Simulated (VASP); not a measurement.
# Si (I4/mmm) in VASP: notebook

Runs on Si. Level: PBE. Tasks: relaxation of cell and atoms, relaxation of shape and atoms at fixed volume, single point.

Program: VASP 6.6.1. These are calculated values, not measurements. Logs are shortened: lines on timing, memory, paths and dates and some standing lists are left out, and cuts for length are marked.

**1. The cell of the first run**

Symmetry: I4/mmm, No. 139, tetragonal system. The conventional cell has a = 6.651 Å, b = 6.651 Å, c = 3.845 Å, α = 90.00°, β = 90.00°, γ = 90.00°. Within 3.1 Å of Si (site symmetry m2m) lie 4 Si at 2.34 to 2.38 Å.

**2. Relaxation of cell and atoms, PBE**

The input, INCAR:

```
  ALGO = Normal
  EDIFF = 1E-6
  EDIFFG = -0.005
  ENCUT = 600
  GGA = PE
  IBRION = 2
  ISIF = 3
  ISMEAR = 0
  LASPH = T
  LCHARG = F
  LREAL = F
  LWAVE = F
  NELM = 100
  NSW = 100
  PREC = Accurate
  SIGMA = 0.01
```

The input, KPOINTS:

```
k-points
0
Gamma
  10 10 10
```

The input, POSCAR:

```
Si
1.0
   -3.3254442900      3.3254442900      1.9223856600
    3.3254442900     -3.3254442900      1.9223856600
    3.3254442900      3.3254442900     -1.9223856600
Si
4
Direct
    0.1788010600      0.1788010600      0.3576021200
    0.8211989400      0.8211989400      0.6423978800
    0.1788010600      0.8211989400      0.0000000000
    0.8211989400      0.1788010600      0.0000000000
```

Potentials or basis: VASP PAW PBE potentials, release 64 (Si).

Run with:

```bash
$ cat potpaw_PBE.64/Si/POTCAR > POTCAR
$ mpirun -np 1 vasp_std > vasp.out
```

OUTCAR:

```text
EDIFF = 1E-6
   EDIFFG = -0.005
   ENCUT = 600
   GGA = PE
   IBRION = 2
   ISIF = 3
   ISMEAR = 0
   LASPH = T
   LREAL = F
   NELM = 100
   NSW = 100
   PREC = Accurate

 ion  position               nearest neighbor table
   1  0.179  0.179  0.358-   2 2.34   2 2.34   3 2.38   4 2.38
   2  0.821  0.821  0.642-   1 2.34   1 2.34   4 2.38   3 2.38
   3  0.179  0.821  0.000-   4 2.34   4 2.34   2 2.38   1 2.38
   4  0.821  0.179  0.000-   3 2.34   3 2.34   2 2.38   1 2.38

  LATTYP: Found a body centered tetragonal cell.
 ALAT       =     6.6508885800
 C/A-ratio  =     0.5780838566

  Lattice vectors:

 A1 = (  -3.3254442900,   3.3254442900,   1.9223856600)
 A2 = (   3.3254442900,  -3.3254442900,   1.9223856600)
 A3 = (   3.3254442900,   3.3254442900,  -1.9223856600)

Analysis of symmetry for initial positions (statically):
=====================================================================
 Subroutine PRICEL returns:
 Original cell was already a primitive cell.

 Routine SETGRP: Setting up the symmetry group for a
 body centered tetragonal supercell.

 Subroutine GETGRP returns: Found 16 space group operations
 (whereof 16 operations were pure point group operations)
 out of a pool of 16 trial point group operations.

The static configuration has the point symmetry D_4h.

Analysis of symmetry for dynamics (positions and initial velocities):
=====================================================================
 Subroutine PRICEL returns:
 Original cell was already a primitive cell.

 Routine SETGRP: Setting up the symmetry group for a
 body centered tetragonal supercell.

 Subroutine GETGRP returns: Found 16 space group operations
 (whereof 16 operations were pure point group operations)
 out of a pool of 16 trial point group operations.

The dynamic configuration has the point symmetry D_4h.

 Subroutine INISYM returns: Found 16 space group operations
 (whereof 16 operations are pure point group operations),
 and found     1 'primitive' translations

----------------------------------------------------------------------------------------

                                     Primitive cell

  volume of cell :      85.0354

  direct lattice vectors                    reciprocal lattice vectors
    -3.325444290  3.325444290  1.922385660     0.000000000  0.150355849  0.260093492
     3.325444290 -3.325444290  1.922385660     0.150355849  0.000000000  0.260093492
     3.325444290  3.325444290 -1.922385660     0.150355849  0.150355849  0.000000000

[... 103 lines left out ...]
   EFERMI_NEDOS =   21; number of points for ismear=-14 and -15
   IALGO  =     38    algorithm
   IMIX   =      4    mixing-type and parameters
     AMIX     =   0.40;   BMIX     =  1.00
     AMIX_MAG =   1.60;   BMIX_MAG =  1.00
  volume/ion in A,a.u.               =      21.26       143.46
  Fermi-wavevector in a.u.,A,eV,Ry     =   0.938098  1.772748 11.973506  0.880028
  Thomas-Fermi vector in A             =   2.065276
   LORBIT       =      0    0 simple, 1 ext, 2 COOP (PROOUT), +10 PAW based schemes
   GGA     = PE    functional components
   LHFCALC =     F    Hartree Fock is set to
   AEXX    =    0.0000 exact exchange contribution
   IVDW    =     0    specifies the selected vdW correction
   LEPSILON=     F    determine dielectric tensor
   LRPA    =     F    only Hartree local field effects (RPA)
 conjugate gradient relaxation of ions
 non-spin polarized calculation
 Gauss-broadening in eV      SIGMA  =   0.01
  energy-cutoff  :      600.00
  volume of cell :       85.04
 maximum number of plane-waves:      2876
 NGX is ok and might be reduce to    42
   NGX = 21   NGY = 21   NGZ = 21

--------------------------------------- Ionic step        1  -------------------------------------------

 number of electron      16.0000001 magnetization

 Free energy of the ion-electron system (eV)
  ---------------------------------------------------
  ext. energy  EPLUGINS =         0.00000000
  ---------------------------------------------------
  free energy    TOTEN  =       -21.29032516 eV

  energy without entropy =      -21.29032516  energy(sigma->0) =      -21.29032516

------------------------ aborting loop because EDIFF is reached ----------------------------------------

  FORCE on cell =-STRESS in cart. coord.  units (eV):
  Direction    XX          YY          ZZ          XY          YZ          ZX
  --------------------------------------------------------------------------------------
  -------------------------------------------------------------------------------------
  Total        0.7005763      0.7005763      0.6703364      0.0000000      0.0000000     -0.0000000
  in kB       13.1997642     13.1997642     12.6300056      0.0000000      0.0000000     -0.0000000
  external PRESSURE =      13.0098446 kB  Pullay stress =       0.0000000 kB
[... 253 lines left out ...]
--------------------------------------- Ionic step        8  -------------------------------------------

 number of electron      16.0000001 magnetization

 Free energy of the ion-electron system (eV)
  ---------------------------------------------------
  ext. energy  EPLUGINS =         0.00000000
  ---------------------------------------------------
  free energy    TOTEN  =       -21.29569128 eV

  energy without entropy =      -21.29569128  energy(sigma->0) =      -21.29569128

 E-fermi :   5.3245     XC(G=0):  -9.0218

 val. band max:        5.2835033802   @ k =   0.5000   0.5000   0.5000
 cond. band min:       5.6893945983   @ k =  -0.1000  -0.2000   0.1000
 fundamental gap:      0.4058912181
 Fermi energy:         5.3244936420

 k-point     1 :       0.0000    0.0000    0.0000
  band No.  band energies     occupation
      1      -6.6429      2.00000
      2      -2.4927      2.00000
      3      -0.2392      2.00000
      4      -0.2392      2.00000
      5       1.5925      2.00000
      6       3.8412      2.00000
      7       3.8412      2.00000
      8       4.7417      2.00000
      9       6.7421      0.00000
     10       6.8572      0.00000
     11       6.8572      0.00000
     12       7.6205      0.00000
[... 331 lines left out ...]
 k-point    24 :       0.4000    0.3000   -0.0000
  band No.  band energies     occupation
      1      -4.9920      2.00000
      2      -3.8184      2.00000
      3      -1.7659      2.00000
      4       0.2812      2.00000
      5       1.1689      2.00000
      6       2.3817      2.00000
      7       3.2972      2.00000
      8       3.9401      2.00000
      9       6.6905      0.00000
     10       7.0811      0.00000
     11       8.3532      0.00000
     12       9.1050      0.00000

 [... further k-points ...]
[... 5 lines left out ...]
  --------------------------------------------------------------------------------------
  -------------------------------------------------------------------------------------
  Total       -0.0008613     -0.0008613      0.0035274      0.0000000      0.0000000      0.0000000
  in kB       -0.0159770     -0.0159770      0.0654330      0.0000000      0.0000000      0.0000000
  external PRESSURE =       0.0111596 kB  Pullay stress =       0.0000000 kB
[... 19 lines left out ...]
  FREE ENERGIE OF THE ION-ELECTRON SYSTEM (eV)
  ---------------------------------------------------
  free  energy   TOTEN  =       -21.2956912823 eV

  energy  without entropy=      -21.2956912823  energy(sigma->0) =      -21.29569128

 reached required accuracy - stopping structural energy minimisation
```

OSZICAR:

```text
N       E                     dE             d eps       ncg     rms          rms(c)
DAV:   1     0.357465253854E+02    0.35747E+02   -0.66096E+03  2448   0.121E+03
DAV:   2    -0.191654520964E+02   -0.54912E+02   -0.50540E+02  3328   0.145E+02
DAV:   3    -0.216731280560E+02   -0.25077E+01   -0.24706E+01  3252   0.310E+01
[... 47 lines left out ...]
       N       E                     dE             d eps       ncg     rms          rms(c)
DAV:   1    -0.212956945612E+02   -0.68179E-05   -0.10966E-04  2756   0.629E-02    0.800E-03
DAV:   2    -0.212956923719E+02    0.21893E-05   -0.77114E-06  2820   0.201E-02    0.397E-03
DAV:   3    -0.212956913330E+02    0.10389E-05   -0.26240E-06  2264   0.104E-02    0.117E-03
DAV:   4    -0.212956912823E+02    0.50683E-07   -0.47502E-07  1328   0.482E-03
   8 F= -.21295691E+02 E0= -.21295691E+02  d E =-.193390E-04
```

CONTCAR:

```text
Si
   1.00000000000000
    -3.3449303831286263    3.3449303831286263    1.9299177288094465
     3.3449303831286263   -3.3449303831286263    1.9299177288094465
     3.3449303831286263    3.3449303831286263   -1.9299177288094465
  Si
     4
Direct
     0.1786128743786148    0.1786128743786148    0.3572257487572366
     0.8213871256213852    0.8213871256213852    0.6427742512427636
     0.1786128743786148    0.8213871256213852    0.0000000000000000
     0.8213871256213852    0.1786128743786148    0.0000000000000000

  0.00000000E+00  0.00000000E+00  0.00000000E+00
  0.00000000E+00  0.00000000E+00  0.00000000E+00
  0.00000000E+00  0.00000000E+00  0.00000000E+00
  0.00000000E+00  0.00000000E+00  0.00000000E+00
```

Run time: 3.4 min. Hardware: 1 thread of Intel Xeon 6975P-C (Granite Rapids), shared host; peak memory 0.31 GiB.

Results:

```
Free energy                           : -21.2957 eV
Relaxed volume                        : 21.59 Å³/atom
Relaxed cell                          : a = 5.109 Å, b = 5.109 Å, c = 5.109 Å, α = 98.20°, β = 98.20°, γ = 135.61°
Space group after relaxing (to 0.1 Å) : I4/mmm (No. 139)
Energy gained by relaxing             : 1.3 meV/atom
Ionic steps                           : 8
Pressure after relaxing               : 0.0 GPa
Band gap on the k mesh                : 0.41 eV (least direct gap 0.44 eV)
```

Step by step:
```
step  energy change (eV)  largest force (eV/Å)  pressure (GPa)  volume (Å³)
   1              0.0000                0.0082            1.30        85.04
   2             -0.0033                0.0354           -0.76        87.18
   3             -0.0053                0.0251            0.00        86.35
   4             -0.0053                0.0255           -0.01        86.38
   5             -0.0053                0.0003           -0.02        86.39
   6             -0.0053                0.0066           -0.02        86.39
   7             -0.0054                0.0023            0.01        86.36
   8             -0.0054                0.0001            0.00        86.37
```

Final structure:
```yaml
crystal:
  lattice:
    - [-3.34493, 3.34493, 1.92992]
    - [3.34493, -3.34493, 1.92992]
    - [3.34493, 3.34493, -1.92992]
  atoms:
    - { symbol: Si, position: [0.17861, 0.17861, 0.35723] }
    - { symbol: Si, position: [0.82139, 0.82139, 0.64277] }
    - { symbol: Si, position: [0.17861, 0.82139, 0.00000] }
    - { symbol: Si, position: [0.82139, 0.17861, 0.00000] }
```

Levels at points of the mesh, in eV from the valence-band top:
| k point | band 6 | band 7 | band 8 | band 9 | band 10 | band 11 |
| --- | --- | --- | --- | --- | --- | --- |
| (0.00, 0.00, 0.00) | -1.44 | -1.44 | -0.54 | 1.46 | 1.57 | 1.57 |
| (0.50, 0.00, 0.00) | -3.42 | -2.32 | -1.40 | 0.89 | 2.36 | 3.05 |
| (0.50, 0.50, 0.00) | -1.94 | -1.83 | -1.57 | 1.65 | 1.95 | 1.97 |
| (0.50, 0.50, 0.50) | -0.20 | 0.00 | 0.00 | 0.44 | 3.05 | 3.46 |

[end of part 1 of 3]
